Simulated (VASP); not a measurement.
# LiTaO3: what each functional gives, and what it costs, part 2 of 4

Aim: the band gap of LiTaO3 at many levels of theory on one cell, with the cost of each. The start is a cell from a database of measured crystal structures.

VASP 6.6.1, plane waves and PAW; the level of theory is named at each step.

Still holding for the runs below: Spin-orbit coupling is off here; with elements this heavy it splits and shifts levels by tenths of an eV or more.

So far, least gap on mesh and path (eV): step 2 (bands, level LDA, k 3×3×3) 3.74.

## Step 3: Bands with PBE, k 3×3×3

This step: PBE; plane waves and PAW (Li_sv, Ta_pv, O) (VASP 6.6.1).

PBE, the usual starting point, adds the gradient of the density.

Contents of INCAR:

```
SYSTEM = LiTaO3
PREC = Accurate
ENCUT = 650
EDIFF = 1E-06
NELM = 100
ISMEAR = 0
SIGMA = 0.02
LREAL = .FALSE.
ALGO = Normal
GGA = PE
NBANDS = 56
LASPH = .TRUE.
LORBIT = 11
LWAVE = .FALSE.
LCHARG = .FALSE.
KPAR = 2
NCORE = 4
```

Contents of POSCAR:

```
LiTaO3
1.0
    2.5770000000      1.4878316437      4.5943333333
   -2.5770000000      1.4878316437      4.5943333333
    0.0000000000     -2.9756632874      4.5943333333
Li Ta O
2 2 6
Direct
    0.2808000000      0.2808000000      0.2808000000
    0.7808000000      0.7808000000      0.7808000000
    0.0009000000      0.0009000000      0.0009000000
    0.5009000000      0.5009000000      0.5009000000
    0.1192700000      0.3637000000      0.7264300000
    0.7264300000      0.1192700000      0.3637000000
    0.3637000000      0.7264300000      0.1192700000
    0.2264300000      0.8637000000      0.6192700000
    0.8637000000      0.6192700000      0.2264300000
    0.6192700000      0.2264300000      0.8637000000
```

Contents of KPOINTS:

```
Automatic mesh
0
Gamma
3 3 3
0 0 0
```

Contents of KPOINTS_OPT:

```
Line mode
12
Line-mode
Reciprocal
  0.00000000   0.00000000   0.00000000 GAMMA
  0.50000000   0.00000000   0.00000000 L

  0.50000000   0.00000000   0.00000000 L
  0.50000000   0.23658182  -0.23658182 B1

  0.76341818   0.50000000   0.23658182 B
  0.50000000   0.50000000   0.50000000 Z

  0.50000000   0.50000000   0.50000000 Z
  0.00000000   0.00000000   0.00000000 GAMMA

  0.00000000   0.00000000   0.00000000 GAMMA
  0.36829091   0.00000000  -0.36829091 X

  0.63170909   0.36829091   0.00000000 Q
  0.50000000   0.50000000   0.00000000 F

  0.50000000   0.50000000   0.00000000 F
  0.63170909   0.63170909   0.23658182 P1

  0.63170909   0.63170909   0.23658182 P1
  0.50000000   0.50000000   0.50000000 Z

  0.50000000   0.00000000   0.00000000 L
  0.76341818   0.36829091   0.36829091 P
```

PAW data sets: Li_sv, Ta_pv and O (PBE family, release 64).

Command:

```sh
$ mpirun -np 8 vasp_std
```

Output:

```text
[banner, memory and clock lines left out]
running    8 mpi-ranks, on    1 nodes
 distrk:  each k-point on    4 cores,    2 groups
 distr:  one band on    4 cores,    1 groups

 POSCAR found type information on POSCAR LiTaO
 POSCAR found :  3 types and      10 ions
 LDA part: xc-table for (Slater+PW92), standard interpolation
 POSCAR, INCAR and KPOINTS ok, starting setup
 FFT: planning ... GRIDC
 FFT: planning ... GRID_SOFT
 FFT: planning ... GRID
 WAVECAR not read
 entering main loop
       N       E                     dE             d eps       ncg     rms          rms(c)
DAV:   1     0.614272181587E+03    0.61427E+03   -0.37001E+04   672   0.141E+03
DAV:   2    -0.433353536487E+02   -0.65761E+03   -0.61519E+03   752   0.396E+02
DAV:   3    -0.966072635866E+02   -0.53272E+02   -0.52615E+02   800   0.109E+02
DAV:   4    -0.100990861889E+03   -0.43836E+01   -0.43383E+01  1264   0.166E+01
DAV:   5    -0.101054655911E+03   -0.63794E-01   -0.63792E-01   760   0.255E+00    0.501E+01
DAV:   6    -0.846817916884E+02    0.16373E+02   -0.33769E+01   720   0.362E+01    0.164E+01
DAV:   7    -0.844517160240E+02    0.23008E+00   -0.25513E+00   784   0.779E+00    0.134E+01
DAV:   8    -0.844753845438E+02   -0.23669E-01   -0.10606E+00   792   0.588E+00    0.773E+00
DAV:   9    -0.843543084973E+02    0.12108E+00   -0.18319E-01   752   0.246E+00    0.460E-01
DAV:  10    -0.843525958702E+02    0.17126E-02   -0.48506E-02   808   0.969E-01    0.303E-01
DAV:  11    -0.843516446393E+02    0.95123E-03   -0.42657E-03   768   0.285E-01    0.547E-02
DAV:  12    -0.843517315169E+02   -0.86878E-04   -0.13881E-04   768   0.736E-02    0.485E-02
DAV:  13    -0.843517293927E+02    0.21243E-05   -0.72611E-05   808   0.461E-02    0.113E-02
DAV:  14    -0.843517310267E+02   -0.16340E-05   -0.74235E-06   840   0.177E-02    0.142E-02
DAV:  15    -0.843517307243E+02    0.30243E-06   -0.13887E-06   632   0.825E-03
   1 F= -.84351731E+02 E0= -.84351731E+02  d E =-.105641E-19
 Start KPOINTS_OPT (optional k-point list driver)
k-point batch [1-6\108]
       N       E                     dE             ncg
DAV:   1    -0.324300215715E+03   -0.22162E+04      672
DAV:   2    -0.408260253814E+04   -0.37583E+04      760
DAV:   3    -0.436284295860E+04   -0.28024E+03      816
DAV:   4    -0.438980665297E+04   -0.26964E+02     1288
DAV:   5    -0.439023092376E+04   -0.42427E+00      760
DAV:   6    -0.439023706492E+04   -0.61412E-02      928
DAV:   7    -0.439023725045E+04   -0.18553E-03      760
DAV:   8    -0.439023725959E+04   -0.91413E-05      728
DAV:   9    -0.439023726020E+04   -0.60998E-06      592
[...]
k-point batch [103-108\108]
       N       E                     dE             ncg
DAV:   1    -0.223833539964E+03   -0.11187E+05      672
DAV:   2    -0.409098280909E+04   -0.38671E+04      760
DAV:   3    -0.438152543679E+04   -0.29054E+03      808
DAV:   4    -0.440932588003E+04   -0.27800E+02     1248
DAV:   5    -0.440976850321E+04   -0.44262E+00      776
DAV:   6    -0.440977443137E+04   -0.59282E-02      936
DAV:   7    -0.440977457071E+04   -0.13935E-03      816
DAV:   8    -0.440977457584E+04   -0.51233E-05      672
DAV:   9    -0.440977457611E+04   -0.27420E-06      616
```

Run time: 35 s. Hardware: 8 MPI ranks of Intel Xeon 6975P-C (Granite Rapids), shared host; peak memory 1.7 GiB; 4.6 min of CPU time.

From OUTCAR (step 3):

```text
 Found      6 irreducible k-points:

   NELECT =      64.0000    total number of electrons

 E-fermi :   1.8709

 k-point     1 :       0.0000    0.0000    0.0000
  band No.  band energies     occupation
    ...
     28       1.2724      2.00000
     29       1.2724      2.00000
     30       1.3961      2.00000
     31       1.7462      2.00000
     32       1.7462      2.00000
     33       5.6371      0.00000
     34       5.6371      0.00000
     35       5.9838      0.00000
     36       7.6763      0.00000
     37       7.6763      0.00000
    ...

 k-point     2 :       0.3333    0.0000   -0.0000
  band No.  band energies     occupation
    ...
     28       1.2911      2.00000
     29       1.3376      2.00000
     30       1.4302      2.00000
     31       1.5569      2.00000
     32       1.6613      2.00000
     33       6.0547      0.00000
     34       6.1897      0.00000
     35       6.6317      0.00000
     36       7.3505      0.00000
     37       7.6651      0.00000
    ...

  Total        3.7086405      3.7086405      3.6517396     -0.0000000      0.0000000      0.0000000
  in kB       56.2190315     56.2190315     55.3564737     -0.0000000      0.0000000      0.0000000
  external PRESSURE =      55.9315122 kB  Pullay stress =       0.0000000 kB

 POSITION                                       TOTAL-FORCE (eV/Angst)
 -----------------------------------------------------------------------------------
      0.00000      0.00000      3.87027        -0.000000      0.000000      0.048657
      0.00000      0.00000     10.76177        -0.000000      0.000000      0.048657
      0.00000      0.00000      0.01240        -0.000000      0.000000     -0.238640
      0.00000      0.00000      6.90390        -0.000000      0.000000     -0.238640
     -0.62990     -1.44303      5.55639        -0.235733      0.145720      0.063328
      1.56465      0.17601      5.55639        -0.008331     -0.277011      0.063328
     -0.93476      1.26702      5.55639         0.244064      0.131291      0.063328
     -1.64224     -0.22081      7.85355        -0.244064      0.131291      0.063328
      0.62990      1.53263      7.85355         0.235733      0.145720      0.063328
      1.01235     -1.31182      7.85355         0.008331     -0.277011      0.063328
 -----------------------------------------------------------------------------------
    total drift:                               -0.000000      0.000000      0.000245

  FREE ENERGIE OF THE ION-ELECTRON SYSTEM (eV)
  ---------------------------------------------------
  free  energy   TOTEN  =       -84.3517307243 eV

  energy  without entropy=      -84.3517307243  energy(sigma->0) =      -84.35173072

 total charge
# of ion       s       p       d       tot
------------------------------------------
    1        2.015   0.047   0.000   2.062
    2        2.015   0.047   0.000   2.062
    3        0.362   6.363   2.114   8.839
    4        0.362   6.363   2.114   8.839
    5        1.561   3.540   0.000   5.101
    6        1.561   3.540   0.000   5.101
    7        1.561   3.540   0.000   5.101
    8        1.561   3.540   0.000   5.101
    9        1.561   3.540   0.000   5.101
   10        1.561   3.540   0.000   5.101
--------------------------------------------------
tot         14.119  34.058   4.228  52.405

[... 9 parts as in an earlier step ...]

[... 5 further parts left out ...]
```

At this level the cell is under a pressure of 5.6 GPa, so at these settings it is away from equilibrium.

This step gave:

| Property | Result |
| --- | --- |
| SCF cycles | 15 |
| free energy (TOTEN) | -84.3517 eV |
| Fermi energy | 1.871 eV |
| pressure | 5.593 GPa |
| least gap on mesh and path | 3.871 eV |
| least direct gap on mesh and path | 3.891 eV |

Electronic bands along the path, in eV, zero at the valence-band top; v1 is the highest filled band, c1 the lowest empty one:

```csv
point,v4,v3,v2,v1,c1,c2,c3,c4
Γ,-0.49,-0.37,-0.02,-0.02,3.87,3.87,4.22,5.91
0.45 of the way,-0.40,-0.35,-0.18,-0.08,4.10,4.13,4.52,5.87
L,-0.35,-0.35,-0.25,-0.25,4.65,4.65,5.33,5.33
0.55 of the way,-0.50,-0.50,-0.23,-0.23,4.40,4.40,5.33,5.33
B1,-0.69,-0.69,-0.31,-0.31,4.43,4.43,5.27,5.27
jump to B,-0.69,-0.69,-0.31,-0.31,4.43,4.43,5.27,5.27
0.55 of the way,-0.55,-0.55,-0.29,-0.29,4.87,4.87,5.42,5.42
Z,-0.30,-0.30,-0.30,-0.30,5.23,5.23,5.52,5.52
0.45 of the way,-0.53,-0.53,-0.04,-0.04,4.57,4.57,4.58,5.98
Γ,-0.49,-0.37,-0.02,-0.02,3.87,3.87,4.22,5.91
0.45 of the way,-0.48,-0.34,-0.28,-0.04,4.14,4.38,4.54,5.59
X,-0.83,-0.52,-0.44,-0.15,4.06,4.60,5.25,5.31
jump to Q,-0.83,-0.52,-0.44,-0.15,4.06,4.60,5.25,5.31
0.45 of the way,-0.83,-0.65,-0.41,-0.20,3.95,4.59,5.22,5.28
F,-0.87,-0.58,-0.44,-0.26,3.93,4.57,5.17,5.25
0.45 of the way,-0.84,-0.71,-0.48,-0.22,4.03,4.58,5.24,5.24
P1,-0.80,-0.78,-0.51,-0.17,4.34,4.62,5.20,5.39
0.55 of the way,-0.51,-0.45,-0.39,-0.23,4.86,5.02,5.34,5.53
Z,-0.30,-0.30,-0.30,-0.30,5.23,5.23,5.52,5.52
jump to L,-0.35,-0.35,-0.25,-0.25,4.65,4.65,5.33,5.33
0.45 of the way,-0.52,-0.45,-0.35,-0.17,4.52,4.67,5.15,5.48
P,-0.80,-0.78,-0.51,-0.17,4.34,4.62,5.20,5.39
```

Of the projections kept (Li, Ta, O), the largest for each band there; the rest of the weight can lie on other orbitals:

```csv
point,v4,v3,v2,v1,c1,c2,c3,c4
Γ,O 0.91,O 0.91,O 0.99,O 0.99,Ta 0.92,Ta 0.92,Ta 0.86,Ta 0.80
L,O 0.97,O 0.97,O 0.97,O 0.97,Ta 0.84,Ta 0.84,Ta 0.76,Ta 0.76
B1,O 0.90,O 0.90,O 0.95,O 0.95,Ta 0.82,Ta 0.82,Ta 0.78,Ta 0.77
B,O 0.90,O 0.90,O 0.95,O 0.95,Ta 0.82,Ta 0.82,Ta 0.77,Ta 0.78
Z,O 0.96,O 0.97,O 0.96,O 0.97,Ta 0.82,Ta 0.82,Ta 0.77,Ta 0.77
Γ,O 0.91,O 0.91,O 0.99,O 0.99,Ta 0.92,Ta 0.92,Ta 0.86,Ta 0.80
```

Force by atom:

```csv
atom,x (eV/Å),y (eV/Å),z (eV/Å),size
Li1,0.000,0.000,0.049,0.049
Li2,0.000,0.000,0.049,0.049
Ta3,0.000,0.000,-0.239,0.239
Ta4,0.000,0.000,-0.239,0.239
O5,-0.236,0.146,0.063,0.284
O6,-0.008,-0.277,0.063,0.284
O7,0.244,0.131,0.063,0.284
O8,-0.244,0.131,0.063,0.284
O9,0.236,0.146,0.063,0.284
O10,0.008,-0.277,0.063,0.284
```

The gap is 3.87 eV, indirect. The direct gap lies only 0.020 eV higher. Against LDA that is +0.13 eV; the cost is about the same.

## Step 4: Bands with TB-mBJ, k 3×3×3

This step: TB-mBJ; plane waves and PAW (Li_sv, Ta_pv, O) (VASP 6.6.1).

TB-mBJ is a local potential fitted to gaps: it costs far less than a hybrid but gives no energy.

Edit INCAR of step 3 so:

```diff
@@ -4,3 +4,3 @@
 EDIFF = 1E-06
-NELM = 100
+NELM = 150
 ISMEAR = 0
@@ -9,5 +9,5 @@
 ALGO = Normal
-GGA = PE
+METAGGA = MBJ
+LASPH = .TRUE.
 NBANDS = 56
-LASPH = .TRUE.
 LORBIT = 11
```

POSCAR is that of step 3.

KPOINTS is that of step 3.

KPOINTS_OPT is that of step 3.

Command:

```sh
$ mpirun -np 8 vasp_std
```

Output:

```text
[banner, memory and clock lines left out]
running    8 mpi-ranks, on    1 nodes
[...]
[... a notice as in an earlier step ...]

 LDA part: xc-table for (None), standard interpolation
 POSCAR, INCAR and KPOINTS ok, starting setup
[...]
entering main loop
       N       E                     dE             d eps       ncg     rms          rms(c)
DAV:   1     0.231151542443E+04    0.23115E+04   -0.36817E+04   672   0.141E+03
DAV:   2     0.165667315037E+04   -0.65484E+03   -0.61218E+03   752   0.394E+02
DAV:   3     0.160286332443E+04   -0.53810E+02   -0.53160E+02   800   0.109E+02
DAV:   4     0.159857980237E+04   -0.42835E+01   -0.42364E+01  1288   0.168E+01
[...]
DAV:  57     0.162117717068E+04   -0.18715E-05   -0.40640E-12   360   0.535E-06    0.217E-06
DAV:  58     0.162117716906E+04   -0.16199E-05    0.32458E-12   360   0.378E-06    0.522E-07
DAV:  59     0.162117716934E+04    0.28276E-06    0.11136E-12   360   0.239E-06
   1 F= 0.16211772E+04 E0= 0.16211772E+04  d E =-.112336E-39
 Start KPOINTS_OPT (optional k-point list driver)
k-point batch [1-6\108]
       N       E                     dE             ncg
DAV:   1     0.102514518653E+03   -0.17894E+04      672
DAV:   2    -0.381650600149E+04   -0.39190E+04      760
DAV:   3    -0.413648785917E+04   -0.31998E+03      936
DAV:   4    -0.415534917717E+04   -0.18861E+02     1000
DAV:   5    -0.415726774658E+04   -0.19186E+01      848
DAV:   6    -0.415727283850E+04   -0.50919E-02      872
DAV:   7    -0.415727289589E+04   -0.57391E-04      800
DAV:   8    -0.415727289773E+04   -0.18432E-05      720
DAV:   9    -0.415727289783E+04   -0.10313E-06      552
[...]
k-point batch [103-108\108]
       N       E                     dE             ncg
DAV:   1     0.188655348159E+03   -0.10774E+05      672
DAV:   2    -0.382547773943E+04   -0.40141E+04      768
DAV:   3    -0.415161118409E+04   -0.32613E+03      912
DAV:   4    -0.417042971277E+04   -0.18819E+02     1000
DAV:   5    -0.417220780744E+04   -0.17781E+01      856
DAV:   6    -0.417221185644E+04   -0.40490E-02      912
DAV:   7    -0.417221190106E+04   -0.44626E-04      784
DAV:   8    -0.417221190242E+04   -0.13545E-05      688
DAV:   9    -0.417221190250E+04   -0.80367E-07      560
```

It took 59 s on 8 MPI ranks; peak memory 1.8 GiB.

OUTCAR, selected parts (step 4):

```text
  Total      -82.0134956    -82.0134956    -80.7924746      0.0000000      0.0000000      0.0000000
  in kB    -1243.2370492  -1243.2370492  -1224.7276735      0.0000000      0.0000000      0.0000000
  external PRESSURE =   -1237.0672573 kB  Pullay stress =       0.0000000 kB

 POSITION                                       TOTAL-FORCE (eV/Angst)
 -----------------------------------------------------------------------------------
      0.00000      0.00000      3.87027         0.000000      0.000000     -0.127908
      0.00000      0.00000     10.76177         0.000000      0.000000     -0.127908
      0.00000      0.00000      0.01240         0.000000      0.000000     -1.881455
      0.00000      0.00000      6.90390         0.000000      0.000000     -1.881455
     -0.62990     -1.44303      5.55639        -0.729083      0.827464      0.669788
      1.56465      0.17601      5.55639        -0.352063     -1.045136      0.669788
     -0.93476      1.26702      5.55639         1.081146      0.217673      0.669788
     -1.64224     -0.22081      7.85355        -1.081146      0.217673      0.669788
      0.62990      1.53263      7.85355         0.729083      0.827464      0.669788
      1.01235     -1.31182      7.85355         0.352063     -1.045136      0.669788
 -----------------------------------------------------------------------------------
    total drift:                               -0.000000      0.000000     -2.164883

  FREE ENERGIE OF THE ION-ELECTRON SYSTEM (eV)
  ---------------------------------------------------
  free  energy   TOTEN  =      1621.1771693419 eV

  energy  without entropy=     1621.1771693419  energy(sigma->0) =     1621.17716934

[... 2 parts as in an earlier step ...]

[... 1 further part left out ...]
[key lines of the parts left out:]
E-fermi :   2.7700
```

This functional is a potential without an energy, so its energies, forces and stress mean nothing and are not read. The PAW data sets were made with PBE, which is usual practice but a small mismatch for other functionals.

Electronic bands along the path, in eV, zero at the valence-band top; v1 is the highest filled band, c1 the lowest empty one:

```csv
point,v4,v3,v2,v1,c1,c2,c3,c4
Γ,-0.47,-0.36,-0.02,-0.02,5.16,5.16,5.47,6.89
0.45 of the way,-0.38,-0.31,-0.11,-0.05,5.34,5.40,5.72,6.96
L,-0.29,-0.29,-0.19,-0.19,5.86,5.86,6.49,6.49
0.55 of the way,-0.43,-0.43,-0.17,-0.17,5.62,5.62,6.50,6.50
B1,-0.65,-0.65,-0.24,-0.24,5.63,5.63,6.42,6.42
jump to B,-0.65,-0.65,-0.24,-0.24,5.63,5.63,6.42,6.42
0.55 of the way,-0.47,-0.47,-0.22,-0.22,6.05,6.05,6.54,6.54
Z,-0.25,-0.25,-0.25,-0.25,6.47,6.47,6.63,6.63
0.45 of the way,-0.46,-0.46,-0.03,-0.03,5.74,5.74,5.83,7.08
Γ,-0.47,-0.36,-0.02,-0.02,5.16,5.16,5.47,6.89
0.45 of the way,-0.42,-0.27,-0.21,-0.01,5.37,5.64,5.74,6.70
X,-0.73,-0.44,-0.40,-0.10,5.31,5.81,6.40,6.45
jump to Q,-0.73,-0.44,-0.40,-0.10,5.31,5.81,6.40,6.45
0.45 of the way,-0.75,-0.57,-0.42,-0.13,5.21,5.80,6.33,6.41
F,-0.86,-0.53,-0.46,-0.17,5.20,5.78,6.25,6.38
0.45 of the way,-0.81,-0.63,-0.49,-0.14,5.29,5.78,6.33,6.38
P1,-0.72,-0.64,-0.48,-0.11,5.56,5.80,6.35,6.51
0.55 of the way,-0.43,-0.40,-0.30,-0.17,6.05,6.19,6.47,6.63
Z,-0.25,-0.25,-0.25,-0.25,6.47,6.47,6.63,6.63
jump to L,-0.29,-0.29,-0.19,-0.19,5.86,5.86,6.49,6.49
0.45 of the way,-0.44,-0.34,-0.31,-0.12,5.72,5.88,6.32,6.63
P,-0.72,-0.64,-0.48,-0.11,5.56,5.80,6.35,6.51
```

Of the projections kept (Li, Ta, O), the largest for each band there; the rest of the weight can lie on other orbitals:

```csv
point,v4,v3,v2,v1,c1,c2,c3,c4
Γ,O 0.93,O 0.94,O 0.99,O 0.99,Ta 0.95,Ta 0.95,Ta 0.91,Ta 0.84
L,O 0.97,O 0.97,O 0.98,O 0.98,Ta 0.87,Ta 0.87,Ta 0.81,Ta 0.81
B1,O 0.92,O 0.92,O 0.96,O 0.95,Ta 0.87,Ta 0.87,Ta 0.83,Ta 0.83
B,O 0.92,O 0.92,O 0.95,O 0.96,Ta 0.87,Ta 0.87,Ta 0.83,Ta 0.83
Z,O 0.97,O 0.97,O 0.97,O 0.97,Ta 0.85,Ta 0.85,Ta 0.82,Ta 0.82
Γ,O 0.93,O 0.94,O 0.99,O 0.99,Ta 0.95,Ta 0.95,Ta 0.91,Ta 0.84
```

The gap is 5.16 eV, indirect. The direct gap lies only 0.016 eV higher. Against LDA that is +1.42 eV; this run took 1.7 times the core time.

[end of part 2 of 4]

[Lines on the potential files, build, host, timing and source positions are cut from VASP's logs without a mark.]

[Logs are printed without paths, hosts, clocks, repeated set-up lines and the standing remarks that a program may print on its own settings, such as how far it seeks lower states.]

[Hosts, paths, dates, database ids (printed as entryN), source tags and the programs' standing remarks are cut or masked in the printed files.]

[A measured line is paired with the nearest computed mode of its activity, which favours agreement.]

[In band tables of VASP the shares of atoms and orbitals are scaled to a sum of 1 inside the atoms' spheres.]
